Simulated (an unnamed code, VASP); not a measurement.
## Cross-check of HfO2 between VASP and the unnamed code

One calculation is typed for both programs; each brings its own data sets. How far apart do they land? The cell is taken from a series of runs on this material, whose earlier steps may have relaxed, scaled, displaced or heated it; both programs get it as it stands.

Program: the unnamed code. Level of theory: plane waves, with VASP 6.6.1 beside it; PBEsol. Results are calculated unless marked as measured.

## (1) Set-up

The structure is tetragonal, space group P4_2/nmc (No. 137). Conventional cell: a = 3.567 Å, b = 3.567 Å, c = 5.166 Å, α = 90.00°, β = 90.00°, γ = 90.00°. Nearest to Hf lie 8 O at 2.06 to 2.36 Å. Nearest to O lie 4 Hf at 2.06 to 2.36 Å. Farther neighbours and most contacts between anions are not listed.

## (2) VASP: zone-centre phonons, PBEsol

Second derivatives magnify differences that forces hide, and they need a tight electronic threshold.

Lines of VASP's logs that name or quote its potential files are left out.

The input, INCAR:

```
SYSTEM = HfO2
PREC = Accurate
ENCUT = 600
EDIFF = 1E-08
NELM = 120
ISMEAR = 0
SIGMA = 0.01
LREAL = .FALSE.
ALGO = Normal
GGA = PS
NBANDS = 28
LASPH = .TRUE.
LORBIT = 11
LWAVE = .FALSE.
LCHARG = .FALSE.
ISIF = 2
IBRION = 8
LEPSILON = .TRUE.
GGA_COMPAT = .FALSE.
EFERMI = MIDGAP
KPAR = 2
```

The input, POSCAR:

```
HfO2
1.0
    3.5673587557      0.0000000000      0.0000000000
    0.0000000000      3.5673587557      0.0000000000
    0.0000000000      0.0000000000      5.1664232074
Hf O
2 4
Direct
    0.5000000000      0.5000000000      0.5000000000
    0.0000000000      0.0000000000      0.0000000000
    0.0000000000      0.5000000000      0.7001404762
    0.5000000000      0.0000000000      0.7998595238
    0.5000000000      0.0000000000      0.2998595238
    0.0000000000      0.5000000000      0.2001404762
```

The input, KPOINTS:

```
Automatic mesh
0
Gamma
6 6 4
0 0 0
```

The projector-augmented-wave data sets are Hf_pv and O (PBE family, release 64).

On the command line:

```bash
$ mpirun -np 2 vasp_std
```

Numbers of over 12 decimals in the logs are rounded to 6 here.

Log:

```text
[banner, memory and clock lines left out]
running    2 mpi-ranks, on    1 nodes
 distrk:  each k-point on    1 cores,    2 groups
 distr:  one band on    1 cores,    1 groups

 POSCAR found type information on POSCAR HfO
 POSCAR found :  2 types and       6 ions
|                                                                             |
|               ----> ADVICE to this user running VASP <----                  |
|                                                                             |
|     You enforced a specific xc type in the INCAR file but a different       |
|     [... a line on the potential file left out ...]
|     I HOPE YOU KNOW WHAT YOU ARE DOING!                                     |
|                                                                             |

 LDA part: xc-table for (Slater+PW92), standard interpolation
 POSCAR, INCAR and KPOINTS ok, starting setup
 FFT: planning ... GRIDC
 FFT: planning ... GRID_SOFT
 FFT: planning ... GRID
 WAVECAR not read
 entering main loop
       N       E                     dE             d eps       ncg     rms          rms(c)
DAV:   1     0.276216586282E+03    0.27622E+03   -0.27444E+04  1680   0.175E+03
DAV:   2    -0.584981414975E+02   -0.33471E+03   -0.32617E+03  2144   0.408E+02
DAV:   3    -0.733481880907E+02   -0.14850E+02   -0.14802E+02  2000   0.781E+01
DAV:   4    -0.735049190594E+02   -0.15673E+00   -0.15663E+00  2264   0.886E+00
DAV:   5    -0.735061183234E+02   -0.11993E-02   -0.11991E-02  2108   0.734E-01    0.749E+01
DAV:   6    -0.636937366599E+02    0.98124E+01   -0.52859E+01  1912   0.396E+01    0.622E+01
DAV:   7    -0.634609641782E+02    0.23277E+00   -0.23785E+00  2040   0.107E+01    0.348E+01
DAV:   8    -0.634310703935E+02    0.29894E-01   -0.21439E-01  2020   0.368E+00    0.589E+00
DAV:   9    -0.634143343910E+02    0.16736E-01   -0.65914E-02  1860   0.179E+00    0.274E+00
DAV:  10    -0.634133931004E+02    0.94129E-03   -0.69752E-03  2108   0.538E-01    0.981E-02
DAV:  11    -0.634134226146E+02   -0.29514E-04   -0.41648E-04  2056   0.135E-01    0.837E-02
DAV:  12    -0.634134360683E+02   -0.13454E-04   -0.18222E-05  2128   0.277E-02    0.736E-02
DAV:  13    -0.634134369984E+02   -0.93017E-06   -0.11533E-06  2136   0.622E-03    0.716E-03
DAV:  14    -0.634134370926E+02   -0.94164E-07   -0.72691E-08  1940   0.166E-03    0.729E-03
DAV:  15    -0.634134370102E+02    0.82350E-07   -0.22136E-08  1856   0.907E-04    0.178E-04
DAV:  16    -0.634134370096E+02    0.68485E-09   -0.16355E-09  1124   0.274E-04
   1 F= -.63413437E+02 E0= -.63413437E+02  d E =0.000000E+00
 Linear response reoptimize wavefunctions to high precision
DAV:   1    -0.634134370122E+02   -0.26171E-08   -0.18332E-10  1148   0.967E-05
DAV:   2    -0.634134370121E+02    0.71395E-10   -0.27377E-11  1076   0.347E-05
 Linear response G [H, r] |phi>, progress :
  Direction:   1
       N       E                     dE             d eps       ncg     rms
RMM:   1    -0.186040235212E+03   -0.18604E+03    0.13604E+03  2462   0.232E+02
RMM:   2    -0.179097120081E+03    0.69431E+01   -0.69064E+01  2697   0.404E+01
RMM:   3    -0.179797712665E+03   -0.70059E+00   -0.54677E+00  3186   0.696E+00
RMM:   4    -0.179804451516E+03   -0.67389E-02   -0.27564E-01  3398   0.147E+00
RMM:   5    -0.179803522674E+03    0.92884E-03   -0.18440E-02  3295   0.349E-01
RMM:   6    -0.179803668929E+03   -0.14626E-03   -0.17331E-03  3428   0.889E-02
RMM:   7    -0.179803674755E+03   -0.58260E-05   -0.36382E-04  3371   0.295E-02
RMM:   8    -0.179803676370E+03   -0.16155E-05   -0.21815E-04  3314   0.136E-02
RMM:   9    -0.179803676797E+03   -0.42676E-06   -0.54495E-04  3003   0.990E-03
RMM:  10    -0.179803676896E+03   -0.99206E-07   -0.29451E-04  2995   0.892E-03
RMM:  11    -0.179803676790E+03    0.10671E-06   -0.25455E-04  2806   0.870E-03
RMM:  12    -0.179803676969E+03   -0.17960E-06   -0.11786E-04  2590   0.866E-03
RMM:  13    -0.179803676870E+03    0.99290E-07   -0.19135E-04  2502   0.859E-03
 Linear response G [H, r] |phi>, progress :
  Direction:   2
       N       E                     dE             d eps       ncg     rms
RMM:   1    -0.182827668985E+03   -0.18283E+03    0.15833E+03  2470   0.237E+02
RMM:   2    -0.175063951751E+03    0.77637E+01   -0.81371E+01  2714   0.429E+01
RMM:   3    -0.175890559806E+03   -0.82661E+00   -0.61055E+00  3174   0.776E+00
RMM:   4    -0.175905609057E+03   -0.15049E-01   -0.35565E-01  3398   0.170E+00
RMM:   5    -0.175904221410E+03    0.13876E-02   -0.22620E-02  3284   0.413E-01
RMM:   6    -0.175904339687E+03   -0.11828E-03   -0.20731E-03  3441   0.108E-01
RMM:   7    -0.175904418323E+03   -0.78635E-04   -0.70361E-04  3363   0.341E-02
RMM:   8    -0.175904363744E+03    0.54579E-04   -0.36487E-04  3330   0.154E-02
RMM:   9    -0.175904365993E+03   -0.22486E-05   -0.17928E-03  3132   0.114E-02
[...]
RMM:   1    -0.259683418511E+00   -0.25968E+00    0.22865E+00  3456   0.847E+00
RMM:   2    -0.249497793317E+00    0.10186E-01   -0.41674E-02  4068   0.114E+00    0.813E-01
RMM:   3    -0.248544426965E+00    0.95337E-03   -0.29843E-03  4834   0.211E-01    0.523E-01
RMM:   4    -0.247514202593E+00    0.10302E-02   -0.84397E-04  4726   0.170E-01    0.169E-01
RMM:   5    -0.247330853083E+00    0.18335E-03   -0.16205E-04  5700   0.508E-02    0.334E-02
[...]
RMM:  14    -0.247418380877E+00   -0.70076E-07   -0.13557E-07  5981   0.239E-04    0.199E-05
[...]
RMM:  39    -0.247418353641E+00    0.11158E-07    0.47726E-07  3928   0.226E-04    0.715E-07
RMM:  40    -0.247418367806E+00   -0.14165E-07    0.42240E-07  3938   0.226E-04    0.553E-07
RMM:  41    -0.247418351200E+00    0.16606E-07    0.48469E-07  3929   0.226E-04    0.767E-07
RMM:  42    -0.247418367382E+00   -0.16182E-07    0.45670E-07  3927   0.226E-04    0.541E-07
RMM:  43    -0.247418355503E+00    0.11879E-07    0.49148E-07  3927   0.226E-04    0.678E-07
RMM:  44    -0.247418363592E+00   -0.80891E-08    0.50547E-07  3929   0.226E-04    0.559E-07
RMM:  45    -0.247418351394E+00    0.12199E-07    0.57492E-07  3929   0.226E-04    0.695E-07
RMM:  46    -0.247418370495E+00   -0.19101E-07    0.36279E-07  3928   0.226E-04    0.612E-07
 first order change of Fermi-energy   0.21176E+01
 force on displaced ion       1 direction 3 :   0.000   0.000 -24.460
 Born effective charge ion    1 direction 3 :   0.000   0.000   4.832
 Linear response progress:
  Degree of freedom:   3/  5
       N       E                     dE             d eps       ncg     rms          rms(c)
RMM:   1    -0.378614370424E+00   -0.37861E+00    0.27992E-01  6605   0.329E+00
RMM:   2    -0.366519466062E+00    0.12095E-01   -0.17087E-02  5146   0.579E-01    0.113E+00
RMM:   3    -0.368101956769E+00   -0.15825E-02   -0.18423E-03  5086   0.196E-01    0.634E-01
RMM:   4    -0.370269504502E+00   -0.21675E-02   -0.87190E-04  4717   0.159E-01    0.584E-02
RMM:   5    -0.370229897798E+00    0.39607E-04   -0.65676E-05  5454   0.340E-02    0.256E-02
RMM:   6    -0.370107485252E+00    0.12241E-03   -0.59033E-06  5338   0.119E-02    0.146E-02
RMM:   7    -0.370091285672E+00    0.16200E-04   -0.14290E-08  5333   0.324E-03    0.888E-03
RMM:   8    -0.370075558593E+00    0.15727E-04   -0.40112E-08  5273   0.156E-03    0.312E-03
RMM:   9    -0.370076244006E+00   -0.68541E-06   -0.60528E-08  5665   0.631E-04    0.106E-03
RMM:  10    -0.370076040575E+00    0.20343E-06   -0.11529E-07  5793   0.315E-04    0.328E-04
RMM:  11    -0.370075687174E+00    0.35340E-06   -0.21784E-07  5659   0.272E-04    0.445E-05
RMM:  12    -0.370075621337E+00    0.65838E-07   -0.25996E-07  6054   0.247E-04    0.230E-05
RMM:  13    -0.370075618235E+00    0.31018E-08   -0.16618E-07  5706   0.242E-04    0.229E-06
RMM:  14    -0.370075613994E+00    0.42413E-08   -0.15851E-07  5110   0.241E-04    0.171E-06
RMM:  15    -0.370075612226E+00    0.17675E-08   -0.12260E-07  4434   0.240E-04    0.941E-07
RMM:  16    -0.370075612225E+00    0.92427E-12   -0.15671E-07  4254   0.240E-04    0.155E-07
RMM:  17    -0.370075612587E+00   -0.36232E-09   -0.87073E-08  4135   0.240E-04    0.108E-07
 first order change of Fermi-energy   0.47733E-04
 force on displaced ion       3 direction 1 : -18.380   0.000  -0.003
 Born effective charge ion    3 direction 1 :  -3.407   0.000   0.000
 Linear response progress:
  Degree of freedom:   4/  5
       N       E                     dE             d eps       ncg     rms          rms(c)
RMM:   1    -0.368281887789E+00   -0.36828E+00    0.26021E-01  6428   0.303E+00
RMM:   2    -0.363021052100E+00    0.52608E-02   -0.10305E-02  5054   0.463E-01    0.402E-01
RMM:   3    -0.364410065912E+00   -0.13890E-02   -0.11911E-03  5013   0.158E-01    0.234E-01
RMM:   4    -0.366241386908E+00   -0.18313E-02   -0.67102E-04  4749   0.134E-01    0.404E-02
RMM:   5    -0.366176479705E+00    0.64907E-04   -0.49913E-05  5382   0.305E-02    0.186E-02
RMM:   6    -0.366129004780E+00    0.47475E-04   -0.18592E-06  5541   0.697E-03    0.122E-02
RMM:   7    -0.366126625428E+00    0.23794E-05   -0.21093E-07  5398   0.326E-03    0.343E-03
RMM:   8    -0.366112516238E+00    0.14109E-04   -0.57589E-09  5182   0.132E-03    0.134E-03
RMM:   9    -0.366115112374E+00   -0.25961E-05    0.25271E-09  5713   0.619E-04    0.938E-05
RMM:  10    -0.366113969347E+00    0.11430E-05   -0.12337E-09  5631   0.273E-04    0.343E-05
RMM:  11    -0.366114150916E+00   -0.18157E-06   -0.10794E-07  5898   0.223E-04    0.158E-05
RMM:  12    -0.366114101488E+00    0.49428E-07   -0.12687E-07  5855   0.203E-04    0.318E-06
RMM:  13    -0.366114101347E+00    0.14122E-09    0.31358E-08  5630   0.198E-04    0.108E-06
 first order change of Fermi-energy   0.54463E-04
 force on displaced ion       3 direction 2 :   0.000  -5.928   0.004
 Born effective charge ion    3 direction 2 :   0.000  -2.103   0.000
 Linear response progress:
  Degree of freedom:   5/  5
       N       E                     dE             d eps       ncg     rms          rms(c)
RMM:   1    -0.384502818973E+00   -0.38450E+00    0.23656E-01  5537   0.313E+00
RMM:   2    -0.372976040733E+00    0.11527E-01   -0.16212E-02  4378   0.582E-01    0.936E-01
RMM:   3    -0.374201164141E+00   -0.12251E-02   -0.18794E-03  4386   0.185E-01    0.509E-01
RMM:   4    -0.375951363007E+00   -0.17502E-02   -0.11786E-03  4395   0.149E-01    0.773E-02
RMM:   5    -0.375884084292E+00    0.67279E-04   -0.92922E-05  4486   0.361E-02    0.261E-02
RMM:   6    -0.375878866523E+00    0.52178E-05   -0.11583E-05  4688   0.950E-03    0.113E-02
RMM:   7    -0.375882636201E+00   -0.37697E-05   -0.14301E-07  4715   0.350E-03    0.516E-03
RMM:   8    -0.375855568510E+00    0.27068E-04    0.15056E-06  4557   0.257E-03    0.182E-03
RMM:   9    -0.375858014590E+00   -0.24461E-05   -0.27096E-07  4799   0.605E-04    0.778E-04
RMM:  10    -0.375861492095E+00   -0.34775E-05   -0.53157E-07  4750   0.498E-04    0.328E-04
RMM:  11    -0.375861180216E+00    0.31188E-06    0.60917E-08  4823   0.299E-04    0.793E-05
RMM:  12    -0.375861191280E+00   -0.11063E-07   -0.32150E-07  5052   0.213E-04    0.264E-05
RMM:  13    -0.375861205121E+00   -0.13841E-07   -0.21597E-07  5159   0.200E-04    0.196E-05
RMM:  14    -0.375861234509E+00   -0.29388E-07   -0.30840E-07  5231   0.195E-04    0.222E-06
RMM:  15    -0.375861233762E+00    0.74687E-09   -0.22976E-07  4737   0.192E-04    0.176E-06
RMM:  16    -0.375861231856E+00    0.19064E-08   -0.24676E-07  3739   0.191E-04    0.682E-07
RMM:  17    -0.375861230876E+00    0.98005E-09   -0.19487E-07  3421   0.191E-04    0.405E-07
RMM:  18    -0.375861230075E+00    0.80038E-09   -0.24117E-07  3342   0.191E-04    0.718E-08
 first order change of Fermi-energy  -0.29292E+00
 force on displaced ion       3 direction 3 :   0.000   0.000 -13.613
 Born effective charge ion    3 direction 3 :   0.000   0.000  -2.417
 Born effective charges drift removed
 Linear response finished
```

Hardware: 2 MPI ranks of Intel Xeon Platinum 8488C (Sapphire Rapids), shared host.

(Continued in part 2 of 3.)

[Lines on the potential files, build, host, timing and source positions are cut from VASP's logs without a mark.]

[Logs are printed without paths, hosts, clocks, repeated set-up lines and the standing remarks that a program may print on its own settings, such as how far it seeks lower states.]

[Hosts, paths, dates, database ids (printed as entryN), source tags and the programs' standing remarks are cut or masked in the printed files.]

[VASP runs that did not converge can be left out without a line of their own.]
